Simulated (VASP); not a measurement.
# Rb11Lu4O12 (a cell with a defect) in VASP: notebook

Runs on Rb11Lu4O12 (a cell with a defect). Level: PBE. Tasks: single point.

Everything below comes from runs of VASP 6.6.1. Logs are shortened: lines on timing, memory, paths and dates and some standing lists are left out, and cuts for length are marked.

### Step 1. The structure

The cell holds a defect, 27 atoms: a = 7.796 Å, b = 7.317 Å, c = 11.661 Å, α = 90.00°, β = 93.93°, γ = 90.00°.

### Step 2. Single point, PBE

INCAR reads:

```
SYSTEM = Rb11Lu4O12
  ALGO = Normal
  EDIFF = 1E-6
  ENCUT = 520
  GGA = PE
  ISIF = 2
  ISMEAR = -1
  LASPH = .TRUE.
  LCHARG = .TRUE.
  LELF = .TRUE.
  LREAL = Auto
  LVHAR = .TRUE.
  LWAVE = .FALSE.
  NBANDS = 154
  NELECT = 272.0
  NELM = 100
  PREC = Accurate
  SIGMA = 0.05
```

KPOINTS reads:

```
k-points
0
G
  1 1 1
  0 0 0
```

POSCAR reads:

```
Rb11Lu4O12
1.0
    7.7958130000      0.0000000000      0.0000000000
    0.0000000000      7.3172630000      0.0000000000
   -0.7990140000      0.0000000000     11.6331740000
Rb Lu O
11 4 12
Direct
    0.1869994916      0.2875665396      0.5837357887
    0.6361862345      0.5707325266      0.7122389814
    0.0644871944      0.6860215356      0.6691123162
    0.4312720234      0.0181898614      0.8292921605
    0.9510556095      1.1254208028      0.9205742130
    0.1770882277      0.1849188693      0.1363514377
    0.6015652625      0.8193637430      0.1504232637
    0.0808495962      0.7449780061      0.2173783354
    0.8157006579      0.1810786355      0.2660151047
    0.3863751575      0.4277009040      0.3818562329
    0.7994214758      0.6244547996      0.3900311299
    0.7292028984      0.0562642070      0.5460848432
    0.2980522492      0.6024930360      0.9444885807
    0.6388177776      0.4125859628      0.0282897857
    0.3424525985      0.9295278849      0.4424158016
    0.7302247520      0.3429151036      0.5111244790
    0.4692881769      0.0743447379      0.5929594107
    0.8333586811      0.9438091811      0.6957430534
    0.2014176426      0.4092923816      0.8340458073
    0.5343738513      0.6241951396      0.9123477393
    0.1923092105      0.8771722432      0.9891023722
    0.6502448145      0.1397517077     -0.0033954620
    0.4041573362      0.5139763324      0.1230704535
    0.8240702803      0.5042869171      0.1618217006
    0.1746975721      0.1308139396      0.3657127453
    0.6287808132      0.8735233379      0.3984381219
    0.2296497890      0.6878118225      0.4834794012
```

Potentials or basis: VASP PAW PBE potentials, release 64 (Rb_sv, Lu, O).

Started as:

```bash
$ cat potpaw_PBE.64/Rb_sv/POTCAR potpaw_PBE.64/Lu/POTCAR potpaw_PBE.64/O/POTCAR > POTCAR
$ mpirun -np 1 vasp_gam > vasp.out
```

OUTCAR:

```text
SYSTEM = Rb11Lu4O12
   EDIFF = 1E-6
   ENCUT = 520
   GGA = PE
   ISIF = 2
   ISMEAR = -1
   LASPH = .TRUE.
   LREAL = Auto
   NELECT = 272.0
   NELM = 100
   PREC = Accurate

 ion  position               nearest neighbor table
   1  0.187  0.288  0.584-  17 2.69  25 2.78  19 3.05  10 3.08  27 3.18   3 3.25  15 3.36  16 3.63
                             4 3.87  12 3.95   2 4.25  11 4.40  12 4.60   5 4.61   9 4.61   3 4.63
   2  0.636  0.571  0.712-  20 2.55  16 3.01  18 3.15   3 3.51  14 3.86  13 3.91   4 3.93  11 4.07
                            12 4.13   1 4.25  12 4.32  10 4.32   3 4.53  15 4.59   4 4.59   5 4.66
   3  0.064  0.686  0.669-  27 2.59  18 2.64  19 2.94   1 3.25   2 3.51  13 3.63  11 3.76  15 3.96
                            12 3.96   4 4.10   5 4.48   2 4.53   1 4.63  10 4.72   5 5.15   8 5.30
   4  0.431  0.018  0.829-  22 2.66  17 2.82  21 2.91  20 3.13  19 3.38  13 3.51  18 3.64   1 3.87
                             2 3.93  14 3.98   5 4.04   3 4.10   7 4.15  12 4.17   5 4.19   6 4.38
   5  0.951  0.125  0.921-  22 2.57  21 2.70   6 3.00  18 3.03  19 3.07  14 3.51   4 4.04   4 4.19
                             9 4.25  13 4.41   3 4.48   8 4.50   7 4.54   1 4.61  12 4.61   2 4.66
   6  0.177  0.185  0.136-  25 2.70  21 2.84  23 3.00   5 3.00   9 3.29   8 3.45  24 3.64  10 3.66
                            13 3.94  15 4.15  14 4.24   7 4.25   8 4.28   4 4.38  14 4.61   9 5.10
   7  0.602  0.819  0.150-  23 2.72  24 2.88  26 2.91  22 2.99  20 3.13  14 3.32   9 3.36  11 3.41
                            21 3.62  13 3.62   8 3.80   4 4.15  15 4.16   8 4.22   6 4.25  10 4.35
   8  0.081  0.745  0.217-  24 2.71  21 3.02  11 3.20  27 3.26  23 3.29  25 3.37   6 3.45  15 3.48
                            10 3.76   7 3.80  13 3.85   9 3.86   7 4.22   6 4.28   5 4.50  14 4.65
   9  0.816  0.181  0.266-  24 2.66  25 2.98  26 3.14  16 3.21   6 3.29  22 3.33   7 3.36  14 3.45
                            12 3.50  11 3.56   8 3.86  10 4.11   5 4.25  11 4.33   1 4.61   8 4.67
  10  0.386  0.428  0.382-  27 2.59  25 2.73  16 3.05   1 3.08  23 3.10  11 3.52  17 3.60   6 3.66
                            15 3.73   8 3.76  15 3.76  26 3.77   9 4.11  12 4.18   2 4.32   7 4.35
  11  0.799  0.624  0.390-  26 2.26  16 2.58  24 2.82   8 3.20   7 3.41  27 3.49  10 3.52   9 3.56
                            12 3.71   3 3.76   2 4.07  15 4.28   9 4.33   1 4.40  12 4.59  14 4.59
  12  0.729  0.056  0.546-  18 2.05  16 2.14  17 2.14  26 2.28  15 3.30   9 3.50  11 3.71   1 3.95
                             3 3.96   2 4.13   4 4.17  10 4.18   2 4.32  11 4.59   1 4.60   5 4.61
  13  0.298  0.602  0.944-  20 1.91  19 2.02  21 2.25  23 2.28  14 3.10   4 3.51   7 3.62   3 3.63
                             8 3.85   2 3.91   6 3.94   5 4.41   4 4.62   5 4.68
  14  0.639  0.413  0.028-  22 2.03  24 2.16  20 2.18  23 2.32  13 3.10   7 3.32   9 3.45   5 3.51
                             2 3.86   4 3.98   6 4.24   7 4.58  11 4.59   6 4.61   8 4.65  10 4.69
  15  0.342  0.930  0.442-  27 2.05  25 2.13  17 2.22  26 2.36  12 3.30   1 3.36   8 3.48  10 3.73
                            10 3.76   3 3.96   6 4.15   7 4.16  11 4.28   4 4.56   2 4.59   9 4.72
  16  0.730  0.343  0.511-  12 2.14  11 2.58   2 3.01  10 3.05   9 3.21   1 3.63
  17  0.469  0.074  0.593-  12 2.14  15 2.22   1 2.69   4 2.82  10 3.60
  18  0.833  0.944  0.696-  12 2.05   3 2.64   5 3.03   2 3.15   4 3.64
  19  0.201  0.409  0.834-  13 2.02   3 2.94   1 3.05   5 3.07   4 3.38
  20  0.534  0.624  0.912-  13 1.91  14 2.18   2 2.55   4 3.13   7 3.13
[... 196 lines left out ...]
   LORBIT       =      0    0 simple, 1 ext, 2 COOP (PROOUT), +10 PAW based schemes
   GGA     = PE    functional components
   LHFCALC =     F    Hartree Fock is set to
   AEXX    =    0.0000 exact exchange contribution
   IVDW    =     0    specifies the selected vdW correction
   LEPSILON=     F    determine dielectric tensor
   LRPA    =     F    only Hartree local field effects (RPA)
 non-spin polarized calculation
  energy-cutoff  :      520.00
  volume of cell :      663.60
 maximum number of plane-waves:      8941
 NGX is ok and might be reduce to    60
   NGX = 29   NGY = 27   NGZ = 43

 number of electron     272.0000020 magnetization

 Free energy of the ion-electron system (eV)
  ---------------------------------------------------
  ext. energy  EPLUGINS =         0.00000000
  ---------------------------------------------------
  free energy    TOTEN  =      -133.96085246 eV

  energy without entropy =     -133.96084273  energy(sigma->0) =     -133.96084760

 E-fermi :   1.0849     XC(G=0):  -8.3385

 val. band max:        0.4566181863   @ k =   0.0000   0.0000   0.0000
 cond. band min:       1.7120027609   @ k =   0.0000   0.0000   0.0000
 fundamental gap:      1.2553845746
 Fermi energy:         1.0849391245

 k-point     1 :       0.0000    0.0000    0.0000
  band No.  band energies     occupation
      1     -53.9220      2.00000
      2     -53.7433      2.00000
      3     -53.1631      2.00000
      4     -52.8331      2.00000
      5     -26.8972      2.00000
      6     -26.7807      2.00000
[... 140 lines left out ...]
    147       4.9454      0.00000
    148       4.9757      0.00000
 [bands above 148 left out]

------------------------ aborting loop because EDIFF is reached ----------------------------------------

  FORCE on cell =-STRESS in cart. coord.  units (eV):
  Direction    XX          YY          ZZ          XY          YZ          ZX
  --------------------------------------------------------------------------------------
  -------------------------------------------------------------------------------------
  Total       14.7301030      8.4314294      4.5022956      0.6583654     -2.8652440     -4.0560485
  in kB       35.5637923     20.3565177     10.8701688      1.5895320     -6.9177344     -9.7927670
  external PRESSURE =      22.2634929 kB  Pullay stress =       0.0000000 kB

 VOLUME and BASIS-vectors are now :
 -----------------------------------------------------------------------------
  energy-cutoff  :      520.00
  volume of cell :      663.60
      direct lattice vectors                 reciprocal lattice vectors
     7.795813000  0.000000000  0.000000000     0.128273985  0.000000000  0.008810382
     0.000000000  7.317263000  0.000000000     0.000000000  0.136663121  0.000000000
    -0.799014000  0.000000000 11.633174000     0.000000000  0.000000000  0.085961063

 POSITION                                       TOTAL-FORCE (eV/Angst)
 -----------------------------------------------------------------------------------
      0.99140      2.10420      6.79070        -0.684878      0.101692      0.900512
      4.39050      4.17620      8.28560         0.134899      0.042535     -0.777284
     -0.03190      5.01980      7.78390        -0.145622      0.151341      0.596317
      2.69950      0.13310      9.64730         0.103087      0.256834      0.039298
      6.67870      0.91774     10.70920         0.263568     -0.544510     -1.782120
      1.27160      1.35310      1.58620         0.998470      0.536709     -0.090253
[... 19 lines left out ...]
      4.58350      6.39180      4.63510        -2.223293      2.587346      0.244918
      1.40400      5.03290      5.62440        -0.247773      0.162064     -0.424549
 -----------------------------------------------------------------------------------
    total drift:                                0.003501      0.002316      0.007929

  FREE ENERGIE OF THE ION-ELECTRON SYSTEM (eV)
  ---------------------------------------------------
  free  energy   TOTEN  =      -133.9608524620 eV

  energy  without entropy=     -133.9608427319  energy(sigma->0) =     -133.96084760
```

OSZICAR:

```text
N       E                     dE             d eps       ncg     rms          rms(c)
DAV:   1     0.682167710985E+04    0.68217E+04   -0.95692E+04   542   0.498E+03
DAV:   2     0.211773881499E+04   -0.47039E+04   -0.45046E+04   486   0.166E+03
DAV:   3     0.319556703873E+03   -0.17982E+04   -0.16710E+04   412   0.486E+02
[... 15 lines left out ...]
DAV:  19    -0.133960838884E+03    0.13097E-04   -0.22114E-04   456   0.826E-02    0.234E-02
DAV:  20    -0.133960847723E+03   -0.88386E-05   -0.10019E-04   416   0.538E-02    0.126E-02
DAV:  21    -0.133960850155E+03   -0.24325E-05   -0.32117E-05   336   0.340E-02    0.619E-03
DAV:  22    -0.133960852274E+03   -0.21189E-05   -0.11963E-05   368   0.218E-02    0.465E-03
DAV:  23    -0.133960852462E+03   -0.18784E-06   -0.34803E-06   272   0.104E-02
   1 F= -.13396085E+03 E0= -.13396085E+03  d E =-.973008E-05
```

Wall time 5.7 min (1 thread of Intel Xeon Platinum 8559C (Emerald Rapids), shared host); peak memory 0.59 GiB.

What came out:

```yaml
Free_energy: -133.9609 eV
Largest_force: 4.405 eV/Å
Band_gap_on_the_k_mesh: 1.26 eV, direct
```

Forces in eV/Å, atoms in the order of the input:
```
Rb  -0.685  0.102  0.901
Rb   0.135  0.043 -0.777
Rb  -0.146  0.151  0.596
Rb   0.103  0.257  0.039
Rb   0.264 -0.545 -1.782
Rb   0.998  0.537 -0.090
Rb  -0.335  0.257 -0.596
Rb   0.397 -0.432 -0.816
Rb  -0.012  0.132  0.624
Rb   0.968 -0.019 -0.535
Rb   1.634 -1.996  0.231
Lu  -1.831  0.973  0.473
Lu  -3.378  1.057  2.623
Lu  -0.695  1.392  1.867
Lu   1.935  0.547  1.082
O    0.607 -0.653  0.015
O   -0.873 -0.955 -1.196
O    0.437 -0.069 -0.395
O   -0.562 -0.421 -0.597
O    3.446 -0.014 -0.550
O    0.258 -0.907  0.113
O   -0.132  0.326  0.877
O   -0.005 -1.097 -0.901
O   -0.119 -0.394 -0.804
O    0.060 -1.021 -0.221
O   -2.223  2.587  0.245
O   -0.248  0.162 -0.425
```

Caveat: the cell carries a net charge on a neutralising background, which shifts energy and pressure; the cell is charged against a uniform background, so pressure and absolute levels hang on convention; spin-orbit coupling is left out, which moves the levels of the heavy elements. A hybrid or GW would open this gap; PBE tends to underestimate it.

### Step 3. Single point, PBE

INCAR reads:

```
PREC     = Accurate       # precision mode
ENCUT    = 520            # plane-wave cutoff, eV
EDIFF    = 1E-6           # SCF threshold, eV
ISMEAR   = -1             # smearing method
SIGMA    = 0.05           # smearing width, eV
LREAL    = Auto         
LASPH    = True           # aspherical terms in the spheres
NELM     = 80             # most SCF steps
ALGO     = Normal         # electronic algorithm
ISIF     = 2              # what is computed and relaxed
LWAVE    = False          # write WAVECAR
LCHARG   = True           # write CHGCAR
GGA      = PE             # functional
LELF     = True           # ELF
LVHAR    = True         
NBANDS   = 154            # bands
NELECT   = 272.0
```

KPOINTS reads:

```
Automatic mesh
0
Gamma
  1 1 1
```

POSCAR reads:

```
Rb11Lu4O12
1.0
    7.7958130000      0.0000000000      0.0000000000
    0.0000000000      7.3172630000      0.0000000000
   -0.7990140000      0.0000000000     11.6331740000
Rb Lu O
11 4 12
Direct
    0.0739854045      0.2450506426      0.5875696521
    0.6093799025      0.6492318234      0.6115184042
    0.0352847273      0.6743095062      0.7254855811
    0.5282850008      0.1209741949      0.8455559936
    1.0220037434      1.0866494754      0.8705104901
    0.2099823402      0.1590622067      0.1305146815
    0.6022935246      0.8600210215      0.1309960635
    0.1274431185      0.6994965194      0.1847561121
    0.7733556606      0.2163650534      0.3017920990
    0.4370033795      0.4025002245      0.3296520795
    0.9226188495      0.6753344796      0.4259800464
    0.6515206048      0.0993814217      0.5482166776
    0.3024493250      0.6054176268      0.9509700448
    0.6381028134      0.4119026472      0.0592357683
    0.3234129703      0.8538985137      0.4513901365
    0.7466133200      0.3886699166      0.5489989233
    0.3989821598      0.0243397019      0.6191259582
    0.8199751450      0.9263573005      0.6328711322
    0.1503026253      0.4349030505      0.8804991656
    0.5376636102      0.5085098076      0.9097775035
    0.2558879165      0.8547048261      0.9945437075
    0.7218316544      0.1649797199      0.0266135450
    0.3676800401      0.4876276826      0.1192279940
    0.7889626224      0.5342434733      0.1996273760
    0.1301660224      0.0047148777      0.3481165158
    0.5735919456      0.9205491179      0.3881227943
    0.2732968514      0.5698852153      0.4680407944
```

Potentials or basis: VASP PAW PBE potentials, release 64 (Rb_sv, Lu, O).

Started as:

```bash
$ cat potpaw_PBE.64/Rb_sv/POTCAR potpaw_PBE.64/Lu/POTCAR potpaw_PBE.64/O/POTCAR > POTCAR
$ mpirun -np 1 vasp_gam > vasp.out
```

Run time: 4.4 min. Hardware: 1 thread of Intel Xeon Platinum 8559C (Emerald Rapids), shared host; peak memory 0.58 GiB.

It converged, with:

- Free energy: -133.5242 eV
- Largest force: 4.887 eV/Å
- Band gap on the k mesh: 1.46 eV, direct

Forces on the atoms (eV/Å):
```
Rb   0.876 -0.095 -0.205
Rb  -1.533  0.260  1.264
Rb  -0.017 -0.104 -0.296
Rb  -0.672 -0.141 -0.780
Rb  -0.468  0.306  0.035
Rb  -0.477  0.003  0.046
Rb  -0.049 -0.282  0.276
Rb  -0.946  0.083  0.167
Rb   1.682 -0.569 -0.104
Rb  -0.185 -0.106  0.653
Rb  -0.698  0.123 -0.364
Lu  -1.183 -0.368  0.481
Lu   3.319 -1.589  1.458
Lu   0.067  1.524  1.816
Lu  -0.027  1.992  0.018
O    0.597 -2.838 -1.003
O    0.717 -0.400 -1.718
O    0.527  1.007  0.180
O   -3.281 -2.872 -2.206
O    1.224  0.920 -1.724
O   -0.968  3.911  0.350
O    0.786 -1.702  0.446
O    0.980 -0.552 -0.423
O    0.059  0.158 -0.347
O    0.649 -0.793  0.651
O   -0.483  0.671  1.057
O   -0.496  1.450  0.272
```

Levels at points of the mesh, in eV from the valence-band top:
| k point | band 134 | band 135 | band 136 | band 137 | band 138 | band 139 |
| --- | --- | --- | --- | --- | --- | --- |
| (0.00, 0.00, 0.00) | -0.50 | -0.39 | 0.00 | 1.46 | 2.96 | 3.13 |

Caveat: the cell carries a net charge on a neutralising background, which shifts energy and pressure; the cell is charged against a uniform background, so pressure and absolute levels hang on convention; spin-orbit coupling is left out, which moves the levels of the heavy elements. As with any semilocal functional, this PBE gap is likely too small.

### Step 4. Single point, PBE

INCAR reads:

```
SYSTEM = Rb11Lu4O12
  ALGO = Normal
  EDIFF = 1E-7
  ENCUT = 520
  GGA = PE
  ISIF = 2
  ISMEAR = -1
  LASPH = .TRUE.
  LCHARG = .FALSE.
  LREAL = Auto
  LWAVE = .FALSE.
  NBANDS = 154
  NELECT = 272.0
  NELM = 60
  PREC = Accurate
  SIGMA = 0.05
```

KPOINTS reads:

```
k-points
0
G
  1 1 1
  0 0 0
```

POSCAR reads:

```
Rb11Lu4O12
1.0
    7.7958130000      0.0000000000      0.0000000000
    0.0000000000      7.3172630000      0.0000000000
   -0.7990140000      0.0000000000     11.6331740000
Rb Lu O
11 4 12
Direct
    0.1034895596      0.3447873884      0.5816985115
    0.5055694372      0.5702952046      0.7086544051
   -0.0258776376      0.6914470616      0.7960596137
    0.4929396460      0.0045372156      0.8742841807
    0.8954624145      1.1384584646      0.8208335919
    0.2245232976      0.1652940451      0.0304646006
    0.5819932732      0.9675338989      0.1620881799
    0.1572370928      0.6672986880      0.1544290492
    0.9154509692      0.2251798248      0.2964711093
    0.4461832750      0.3227026280      0.3014482548
    0.6879942587      0.6598915469      0.4554045181
    0.6067585868      0.0893093497      0.5906986348
    0.4195559415      0.5707735256      0.9362535109
    0.7142381852      0.4264846022      0.0858149289
    0.2990112352      0.8933668231      0.3904007625
    0.7397605489      0.3308067511      0.6644876110
    0.3694966201      0.1417743219      0.5164196805
    0.7321420905      0.8638749215      0.6631208301
    0.3274426018      0.3396898540      0.8420143978
    0.6845360129      0.6395834071      0.9508153149
    0.3177445432      0.8252812561      0.9486405000
    0.8450885199      0.1898660742      0.0641441450
    0.4485499721      0.3670908098      0.0817403746
    0.7914808484      0.6380117812      0.2089283630
    0.1604638880     -0.0149782781      0.2564992151
    0.5792271812      0.9697205089      0.4028049439
    0.3173672461      0.5952635569      0.4082978558
```

Started as:

```bash
$ cat potpaw_PBE.64/Rb_sv/POTCAR potpaw_PBE.64/Lu/POTCAR potpaw_PBE.64/O/POTCAR > POTCAR
$ mpirun -np 1 vasp_gam > vasp.out
```

Wall time 6.4 min (1 thread of Intel Xeon Platinum 8559C (Emerald Rapids), shared host); peak memory 0.59 GiB.

The run converged. Its results:

* Free energy: -130.6192 eV
* Largest force: 4.615 eV/Å
* Band gap on the k mesh: 0.95 eV, direct

Forces on the atoms (eV/Å):
```
Rb   0.540  0.108 -0.063
Rb   0.730 -0.046 -1.568
Rb  -0.479 -0.378  0.202
Rb   3.108  2.775 -1.985
Rb   0.358  0.113  0.676
Rb  -2.293 -1.127  0.068
Rb   0.830 -1.158 -0.149
Rb  -0.945 -0.082 -0.061
Rb   0.474 -0.505  0.271
Rb  -0.375  0.122  1.180
Rb   0.682 -0.571 -0.164
Lu   1.037  0.519 -1.664
Lu   0.134 -2.182  1.539
Lu   0.758  3.153 -0.089
Lu   2.309  0.011  2.977
O    0.002 -0.630 -1.059
O   -2.859 -0.656  0.722
O   -0.266  0.089  0.514
O   -0.787  1.106 -0.766
O   -0.537 -1.193 -0.590
O   -3.393 -2.186  1.308
O    0.129 -0.066 -0.136
O    1.215  2.086  0.006
O   -0.156 -1.984  0.026
O    0.245  0.739 -0.685
O    0.164  0.483 -0.538
O   -0.624  1.460  0.029
```

Levels at points of the mesh, in eV from the valence-band top:
```tsv
k point	band 134	band 135	band 136	band 137	band 138	band 139
(0.00, 0.00, 0.00)	-0.23	-0.14	0.00	0.95	2.43	2.68
```

Caveat: the cell carries a net charge on a neutralising background, which shifts energy and pressure; the cell is charged against a uniform background, so pressure and absolute levels hang on convention; spin-orbit coupling is left out, which moves the levels of the heavy elements. Expect the measured gap to be larger: semilocal functionals such as PBE lack the derivative discontinuity.
